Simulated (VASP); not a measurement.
# TiRh (P4/mmm) in VASP: settings compared

The runs below take TiRh through single point, with PBEsol+D3(BJ), PBEsol.

Program: VASP 6.6.1. These are calculated values, not measurements. Logs are shortened: lines on timing, memory, paths and dates and some standing lists are left out, and cuts for length are marked.

### 1 The cell of the first run

It takes space group P4/mmm (No. 123, tetragonal). The conventional cell has a = 2.887 Å, b = 2.887 Å, c = 3.348 Å, α = 90.00°, β = 90.00°, γ = 90.00°. Within 3.5 Å of Ti (site symmetry 4/mmm) lie 8 Rh at 2.64 Å and 6 Ti at 2.89 to 3.35 Å. Rh (site symmetry 4/mmm) has 8 Ti at 2.64 Å and 6 Rh at 2.89 to 3.35 Å within 3.5 Å.

### 2 Single point, PBEsol+D3(BJ)

The input, INCAR:

```
SYSTEM = TiRh
PREC = Accurate
ENCUT = 500
EDIFF = 1E-6
ISMEAR = -5
SIGMA = 0.1
LREAL = .False.
LASPH = .True.
NELM = 120
ALGO = Normal
ISIF = 2
LWAVE = .False.
LCHARG = .False.
GGA = PS
IVDW = 12
NBANDS = 20
GGA_COMPAT = .False.
```

The input, KPOINTS:

```
Automatic mesh
0
Gamma
  12 12 10
  0 0 0
```

The input, POSCAR:

```
TiRh
1.0
    2.8868305038      0.0000000000      0.0000000000
    0.0000000000      2.8868305038      0.0000000000
    0.0000000000      0.0000000000      3.3477472446
Ti Rh
1 1
Direct
    0.5000000000      0.5000000000      0.5000000000
    0.0000000000      0.0000000000      0.0000000000
```

Potentials or basis: VASP PAW PBE potentials, release 64 (Ti_sv, Rh_pv).

On the command line:

```bash
$ cat potpaw_PBE.64/Ti_sv/POTCAR potpaw_PBE.64/Rh_pv/POTCAR > POTCAR
$ mpirun -np 1 vasp_std > vasp.out
```

OUTCAR:

```text
SYSTEM = TiRh
   PREC = Accurate
   ENCUT = 500
   EDIFF = 1E-6
   ISMEAR = -5
   LREAL = .False.
   LASPH = .True.
   NELM = 120
   ISIF = 2
   GGA = PS
   IVDW = 12
 IVDW          = 12

 ion  position               nearest neighbor table
   1  0.500  0.500  0.500-   2 2.64   2 2.64   2 2.64   2 2.64   2 2.64   2 2.64   2 2.64   2 2.64

   2  0.000  0.000  0.000-   1 2.64   1 2.64   1 2.64   1 2.64   1 2.64   1 2.64   1 2.64   1 2.64

  LATTYP: Found a simple tetragonal cell.
 ALAT       =     2.8868305038
 C/A-ratio  =     1.1596618645

  Lattice vectors:

 A1 = (   2.8868305038,   0.0000000000,   0.0000000000)
 A2 = (   0.0000000000,   2.8868305038,   0.0000000000)
 A3 = (   0.0000000000,   0.0000000000,   3.3477472446)

Analysis of symmetry for initial positions (statically):
=====================================================================
 Subroutine PRICEL returns:
 Original cell was already a primitive cell.

 Routine SETGRP: Setting up the symmetry group for a
 simple tetragonal supercell.

 Subroutine GETGRP returns: Found 16 space group operations
 (whereof 16 operations were pure point group operations)
 out of a pool of 16 trial point group operations.

The static configuration has the point symmetry D_4h.

Analysis of symmetry for dynamics (positions and initial velocities):
=====================================================================
 Subroutine PRICEL returns:
 Original cell was already a primitive cell.

 Routine SETGRP: Setting up the symmetry group for a
 simple tetragonal supercell.

 Subroutine GETGRP returns: Found 16 space group operations
 (whereof 16 operations were pure point group operations)
 out of a pool of 16 trial point group operations.

The dynamic configuration has the point symmetry D_4h.

 Subroutine INISYM returns: Found 16 space group operations
 (whereof 16 operations are pure point group operations),
 and found     1 'primitive' translations

----------------------------------------------------------------------------------------

                                     Primitive cell

  volume of cell :      27.8994

  direct lattice vectors                    reciprocal lattice vectors
     2.886830504  0.000000000  0.000000000     0.346400663  0.000000000  0.000000000
     0.000000000  2.886830504  0.000000000     0.000000000  0.346400663  0.000000000
     0.000000000  0.000000000  3.347747245     0.000000000  0.000000000  0.298708333

  length of vectors
     2.886830504  2.886830504  3.347747245     0.346400663  0.346400663  0.298708333

  position of ions in fractional coordinates (direct lattice)
     0.500000000  0.500000000  0.500000000
     0.000000000  0.000000000  0.000000000

  ion indices of the primitive-cell ions
   primitive index   ion index
                 1           1
                 2           2

----------------------------------------------------------------------------------------

 KPOINTS: Automatic mesh

Automatic generation of k-mesh.
 Grid dimensions read from file:
 generate k-points for:   12   12   10

 Generating k-lattice:

  Cartesian coordinates                     Fractional coordinates (reciprocal lattice)
     0.028866722  0.000000000  0.000000000     0.083333333  0.000000000  0.000000000
     0.000000000  0.028866722  0.000000000     0.000000000  0.083333333  0.000000000
     0.000000000  0.000000000  0.029870833     0.000000000  0.000000000  0.100000000

  Length of vectors
     0.028866722  0.028866722  0.029870833

  Shift w.r.t. Gamma in fractional coordinates (k-lattice)
     0.000000000  0.000000000  0.000000000

 TETIRR: Found   2160 inequivalent tetrahedra from     8640

 Subroutine IBZKPT returns following result:
 ===========================================

 Found    168 irreducible k-points:

 Following reciprocal coordinates:
            Coordinates               Weight
  0.000000  0.000000  0.000000      1.000000
  0.083333  0.000000  0.000000      4.000000
  0.166667  0.000000  0.000000      4.000000
  0.250000  0.000000  0.000000      4.000000
  0.333333  0.000000  0.000000      4.000000
  0.416667  0.000000  0.000000      4.000000
[... 16 lines left out ...]
  0.333333  0.333333  0.000000      4.000000
  0.416667  0.333333  0.000000      8.000000
 [... further k-points ...]
   k-points           NKPTS =    168   k-points in BZ     NKDIM =    168   number of bands    NBANDS=     20
   number of dos      NEDOS =    301   number of ions     NIONS =      2
   total plane-waves  NPLWV =  13824
   dimension x,y,z NGX =    24 NGY =   24 NGZ =   24
   dimension x,y,z NGXF=    48 NGYF=   48 NGZF=   48
   ions per type =               1   1
   NGX,Y,Z   is equivalent  to a cutoff of  13.82, 13.82, 11.92 a.u.
   NGXF,Y,Z  is equivalent  to a cutoff of  27.64, 27.64, 23.84 a.u.
 SYSTEM =  TiRh
   PREC   = accura    normal or accurate (medium, high low for compatibility)
   ISTART =      0    job   : 0-new  1-cont  2-samecut
   ICHARG =      2    charge: 1-file 2-atom 10-const
   ISPIN  =      1    spin polarized calculation?
   LNONCOLLINEAR =      F non collinear calculations
   LSORBIT =      F    spin-orbit coupling
   LASPH  =      T    aspherical Exc in radial PAW
   ENCUT  =  500.0 eV  36.75 Ry    6.06 a.u.   5.26  5.26  6.10*2*pi/ulx,y,z
   NELM   =    120;   NELMIN=  2; NELMDL= -5     # of ELM steps
   EDIFF  = 0.1E-05   stopping-criterion for ELM
   LREAL  =      F    real-space projection
   EDIFFG = 0.1E-04   stopping-criterion for IOM
   NSW    =      0    number of steps for IOM
   IBRION =     -1    ionic relax: 0-MD 1-quasi-New 2-CG
   NFREE  =      0    steps in history (QN), initial steepest desc. (CG)
   ISIF   =      2    stress and relaxation
   ISYM   =      2    0-nonsym 1-usesym 2-fastsym
   POTIM  = 0.5000    time-step for ionic-motion
   TEBEG  =    0.0;   TEEND  =   0.0 temperature during run
   PSTRESS=    0.0 pullay stress
   NELECT =      27.0000    total number of electrons
   NUPDOWN=      -1.0000    fix difference up-down
   EMIN   =  10.00;   EMAX   =-10.00  energy-range for DOS
   EFERMI =   0.00;   METHOD = LEGACY
   ISMEAR =    -5;   SIGMA  =   0.10  broadening in eV -4-tet -1-fermi 0-gaus
   EFERMI_NEDOS =   21; number of points for ismear=-14 and -15
   IALGO  =     38    algorithm
   IMIX   =      4    mixing-type and parameters
     AMIX     =   0.40;   BMIX     =  1.00
     AMIX_MAG =   1.60;   BMIX_MAG =  1.00
  volume/ion in A,a.u.               =      13.95        94.14
  Fermi-wavevector in a.u.,A,eV,Ry     =   1.619314  3.060059 35.676885  2.622177
  Thomas-Fermi vector in A             =   2.713435
   LORBIT       =      0    0 simple, 1 ext, 2 COOP (PROOUT), +10 PAW based schemes
   GGA     = PS    functional components
   LHFCALC =     F    Hartree Fock is set to
   AEXX    =    0.0000 exact exchange contribution
   IVDW    =    12    specifies the selected vdW correction
   LEPSILON=     F    determine dielectric tensor
   LRPA    =     F    only Hartree local field effects (RPA)
 non-spin polarized calculation
 Fermi weights with tetrahedron method with Bloechl corrections
  energy-cutoff  :      500.00
  volume of cell :       27.90
 maximum number of plane-waves:       736
 NGX is ok and might be reduce to    24
   NGX = 11   NGY = 11   NGZ = 13

 number of electron      27.0000001 magnetization

 Free energy of the ion-electron system (eV)
  ---------------------------------------------------
  ext. energy  EPLUGINS =         0.00000000
  ---------------------------------------------------
  free energy    TOTEN  =       -17.94508049 eV

  energy without entropy =      -17.94508049  energy(sigma->0) =      -17.94508049

 E-fermi :  11.5415     XC(G=0): -13.4328

 val. band max:       11.8119480752   @ k =   0.5000   0.0833   0.5000
 cond. band min:      11.5142984275   @ k =   0.5000   0.4167   0.5000
 fundamental gap:     -0.2976496476
 Fermi energy:        11.5414511439

 k-point     1 :       0.0000    0.0000    0.0000
  band No.  band energies     occupation
      1     -45.5360      2.00000
      2     -35.2900      2.00000
      3     -35.2228      2.00000
      4     -35.2228      2.00000
      5     -21.8320      2.00000
      6     -21.6758      2.00000
[... 12 lines left out ...]
     19      17.8843      0.00000
     20      22.3449      0.00000

 k-point     2 :       0.0833    0.0000    0.0000
  band No.  band energies     occupation
      1     -45.5333      2.00000
      2     -35.2883      2.00000
      3     -35.2353      2.00000
      4     -35.2215      2.00000
      5     -21.8311      2.00000
      6     -21.7045      2.00000
[... 12 lines left out ...]
     19      18.5219      0.00000
     20      21.7033      0.00000

 k-point     3 :       0.1667    0.0000    0.0000
  band No.  band energies     occupation
      1     -45.5256      2.00000
      2     -35.2837      2.00000
      3     -35.2693      2.00000
      4     -35.2180      2.00000
      5     -21.8285      2.00000
      6     -21.7824      2.00000
[... 12 lines left out ...]
     19      19.9103      0.00000
     20      20.2378      0.00000

 k-point     4 :       0.2500    0.0000    0.0000
  band No.  band energies     occupation
      1     -45.5152      2.00000
      2     -35.3156      2.00000
      3     -35.2775      2.00000
      4     -35.2131      2.00000
      5     -21.8875      2.00000
      6     -21.8250      2.00000
[... 12 lines left out ...]
     19      18.5708      0.00000
     20      21.5917      0.00000

 k-point     5 :       0.3333    0.0000    0.0000
  band No.  band energies     occupation
      1     -45.5047      2.00000
      2     -35.3615      2.00000
      3     -35.2713      2.00000
      4     -35.2083      2.00000
      5     -21.9912      2.00000
      6     -21.8215      2.00000
[... 12 lines left out ...]
     19      17.0839      0.00000
     20      23.4041      0.00000

 k-point     6 :       0.4167    0.0000    0.0000
  band No.  band energies     occupation
      1     -45.4970      2.00000
      2     -35.3949      2.00000
      3     -35.2667      2.00000
      4     -35.2048      2.00000
      5     -22.0663      2.00000
      6     -21.8190      2.00000
[... 12 lines left out ...]
     19      16.0989      0.00000
     20      25.2312      0.00000

 k-point     7 :       0.5000    0.0000    0.0000
  band No.  band energies     occupation
      1     -45.4942      2.00000
      2     -35.4071      2.00000
      3     -35.2651      2.00000
      4     -35.2035      2.00000
      5     -22.0936      2.00000
      6     -21.8180      2.00000
[... 12 lines left out ...]
     19      15.7884      0.00000
     20      26.5341      0.00000
[... 277 lines left out ...]
 k-point    20 :       0.3333    0.2500    0.0000
  band No.  band energies     occupation
      1     -45.4811      2.00000
      2     -35.3571      2.00000
      3     -35.3061      2.00000
      4     -35.2608      2.00000
      5     -21.9588      2.00000
      6     -21.8463      2.00000
[... 12 lines left out ...]
     19      17.9162      0.00000
     20      22.5271      0.00000

 k-point    21 :       0.4167    0.2500    0.0000
  band No.  band energies     occupation
      1     -45.4727      2.00000
      2     -35.3917      2.00000
      3     -35.3040      2.00000
      4     -35.2568      2.00000
      5     -22.0278      2.00000
      6     -21.8376      2.00000
[... 12 lines left out ...]
     19      16.4294      0.00000
     20      23.5431      0.00000

 k-point    22 :       0.5000    0.2500    0.0000
  band No.  band energies     occupation
      1     -45.4696      2.00000
      2     -35.4043      2.00000
      3     -35.3032      2.00000
      4     -35.2553      2.00000
      5     -22.0530      2.00000
      6     -21.8343      2.00000
[... 12 lines left out ...]
     19      15.6919      0.00000
     20      24.3295      0.00000

 k-point    23 :       0.3333    0.3333    0.0000
  band No.  band energies     occupation
      1     -45.4692      2.00000
      2     -35.3572      2.00000
      3     -35.3524      2.00000
      4     -35.2556      2.00000
      5     -21.9510      2.00000
      6     -21.9305      2.00000
[... 12 lines left out ...]
     19      17.4204      0.00000
     20      22.0021      0.00000

 k-point    24 :       0.4167    0.3333    0.0000
  band No.  band energies     occupation
      1     -45.4605      2.00000
      2     -35.3901      2.00000
      3     -35.3531      2.00000
      4     -35.2518      2.00000
      5     -22.0087      2.00000
      6     -21.9280      2.00000
[... 12 lines left out ...]
     19      16.2612      0.00000
     20      22.4088      0.00000

 [... further k-points ...]

------------------------ aborting loop because EDIFF is reached ----------------------------------------

 Edisp (eV)   -1.33682

 E8    (eV) :    -0.9191

  FORCE on cell =-STRESS in cart. coord.  units (eV):
  Direction    XX          YY          ZZ          XY          YZ          ZX
  --------------------------------------------------------------------------------------
  -------------------------------------------------------------------------------------
  Total      -0.01715    -0.01715    -0.00634     0.00000     0.00000    -0.00000
  in kB      -0.98506    -0.98506    -0.36408     0.00000     0.00000    -0.00000
  external pressure =       -0.78 kB  Pullay stress =        0.00 kB

 VOLUME and BASIS-vectors are now :
 -----------------------------------------------------------------------------
  energy-cutoff  :      500.00
  volume of cell :       27.90
      direct lattice vectors                 reciprocal lattice vectors
     2.886830504  0.000000000  0.000000000     0.346400663  0.000000000  0.000000000
     0.000000000  2.886830504  0.000000000     0.000000000  0.346400663  0.000000000
     0.000000000  0.000000000  3.347747245     0.000000000  0.000000000  0.298708333

 POSITION                                       TOTAL-FORCE (eV/Angst)
 -----------------------------------------------------------------------------------
      1.44342      1.44342      1.67387         0.000000      0.000000      0.000000
      0.00000      0.00000      0.00000         0.000000      0.000000      0.000000
 -----------------------------------------------------------------------------------
    total drift:                                0.000000      0.000000     -0.000000

  FREE ENERGIE OF THE ION-ELECTRON SYSTEM (eV)
  ---------------------------------------------------
  free  energy   TOTEN  =       -19.2819033994 eV

  energy  without entropy=      -19.2819033994  energy(sigma->0) =      -19.28190340
```

Run time: 34 s. Hardware: 1 thread of Intel Xeon 6975P-C (Granite Rapids), shared host; peak memory 0.22 GiB.

What came out:

* Free energy: -19.2819 eV
* Pressure: -0.1 GPa
* Band gap on the k mesh: zero (an odd number of electrons rules out a gap without spin polarisation)
* Dispersion energy per atom: -0.668 eV

Caveat: the PAW data sets were made with another functional, which shifts forces and pressure a little; tetrahedron occupations give inexact forces and stress in metals.

### 3 Single point, PBEsol

This run uses another cell than the first one, of 14.44 Å³/atom.

The input, INCAR:

```
ALGO = Normal ; EDIFF = 1E-6
ENCUT = 500 ; GGA = PS
GGA_COMPAT = False ; ISIF = 2
ISMEAR = -1 ; LASPH = True
LCHARG = False ; LREAL = False
LWAVE = False ; NBANDS = 20
NELM = 120 ; PREC = Accurate
SIGMA = 0.1
```

The input, KPOINTS:

```
k-points
0
Gamma
  12 12 10
```

The input, POSCAR:

```
TiRh
1.0
    2.9209161153      0.0000000000      0.0000000000
    0.0000000000      2.9209161153      0.0000000000
    0.0000000000      0.0000000000      3.3854637578
Ti Rh
1 1
Direct
    0.5000000000      0.5000000000      0.5000000000
    0.0000000000      0.0000000000      0.0000000000
```

Potentials or basis: VASP PAW PBE potentials, release 64 (Ti_sv, Rh_pv).

On the command line:

```bash
$ cat potpaw_PBE.64/Ti_sv/POTCAR potpaw_PBE.64/Rh_pv/POTCAR > POTCAR
$ mpirun -np 1 vasp_std > vasp.out
```

It took 35 s on 1 thread of Intel Xeon 6975P-C (Granite Rapids), shared host; peak memory 0.21 GiB.

It converged, with:

| Item | Value |
| --- | --- |
| Free energy | -18.0055 eV |
| Pressure | -0.1 GPa |
| Band gap on the k mesh | zero (an odd number of electrons rules out a gap without spin polarisation) |

Stress tensor (GPa, compression positive):
```
-0.14  0.00  0.00
 0.00 -0.14  0.00
 0.00  0.00 -0.06
```

Levels at points of the mesh, in eV from the Fermi level:
| k point | band 9 | band 10 | band 11 | band 12 | band 13 | band 14 | band 15 | band 16 | band 17 | band 18 |
| --- | --- | --- | --- | --- | --- | --- | --- | --- | --- | --- |
| (0.00, 0.00, 0.00) | -5.39 | -5.21 | -2.46 | -2.46 | -1.57 | 0.24 | 1.39 | 2.74 | 2.87 | 2.87 |
| (0.50, 0.00, 0.00) | -3.83 | -3.20 | -3.19 | -2.38 | -1.64 | -0.91 | -0.30 | 0.76 | 1.53 | 1.73 |
| (0.50, 0.50, 0.00) | -5.07 | -4.37 | -4.37 | -0.22 | 0.94 | 1.73 | 1.73 | 2.32 | 3.08 | 3.08 |
| (0.00, 0.00, 0.50) | -4.33 | -3.97 | -2.17 | -2.17 | -1.31 | -1.21 | -0.65 | 0.99 | 0.99 | 2.15 |
| (0.50, 0.00, 0.50) | -5.17 | -3.22 | -3.05 | -1.52 | 0.32 | 0.60 | 0.66 | 0.70 | 2.70 | 2.78 |
| (0.50, 0.50, 0.50) | -3.88 | -3.88 | -2.15 | -1.51 | -1.51 | -1.05 | -0.20 | 2.33 | 3.14 | 8.97 |

Caveat: the PAW data sets were made with another functional, which shifts forces and pressure a little.

### 4 Single point, PBEsol

This run uses another cell than the first one, of 14.44 Å³/atom.

The input, INCAR:

```
SYSTEM = TiRh
PREC = Accurate
ENCUT = 500
EDIFF = 1E-6
ISMEAR = -1
SIGMA = 0.1
LREAL = .FALSE.
LASPH = .TRUE.
NELM = 120
ALGO = Normal
ISIF = 2
LWAVE = .FALSE.
LCHARG = .FALSE.
GGA = PS
NBANDS = 20
GGA_COMPAT = .FALSE.
```

The input, KPOINTS:

```
Automatic mesh
0
G
  12 12 10
  0 0 0
```

POSCAR is that of step 3.

On the command line:

```bash
$ cat potpaw_PBE.64/Ti_sv/POTCAR potpaw_PBE.64/Rh_pv/POTCAR > POTCAR
$ mpirun -np 1 vasp_std > vasp.out
```

Run time: 34 s. Hardware: 1 thread of Intel Xeon 6975P-C (Granite Rapids), shared host; peak memory 0.21 GiB.

Results (log left out):

- Free energy: -18.0055 eV
- Pressure: -0.1 GPa
- Band gap on the k mesh: zero (an odd number of electrons rules out a gap without spin polarisation)

Stress tensor (GPa, compression positive):
```
-0.14  0.00  0.00
 0.00 -0.14  0.00
 0.00  0.00 -0.06
```

Levels at points of the mesh, in eV from the Fermi level:
```tsv
k point	band 10	band 11	band 12	band 13	band 14	band 15	band 16	band 17
(0.00, 0.00, 0.00)	-5.21	-2.46	-2.46	-1.57	0.24	1.39	2.74	2.87
(0.50, 0.00, 0.00)	-3.20	-3.19	-2.38	-1.64	-0.91	-0.30	0.76	1.53
(0.50, 0.50, 0.00)	-4.37	-4.37	-0.22	0.94	1.73	1.73	2.32	3.08
(0.00, 0.00, 0.50)	-3.97	-2.17	-2.17	-1.31	-1.21	-0.65	0.99	0.99
(0.50, 0.00, 0.50)	-3.22	-3.05	-1.52	0.32	0.60	0.66	0.70	2.70
(0.50, 0.50, 0.50)	-3.88	-2.15	-1.51	-1.51	-1.05	-0.20	2.33	3.14
```

Caveat: the PAW data sets were made with another functional, which shifts forces and pressure a little.
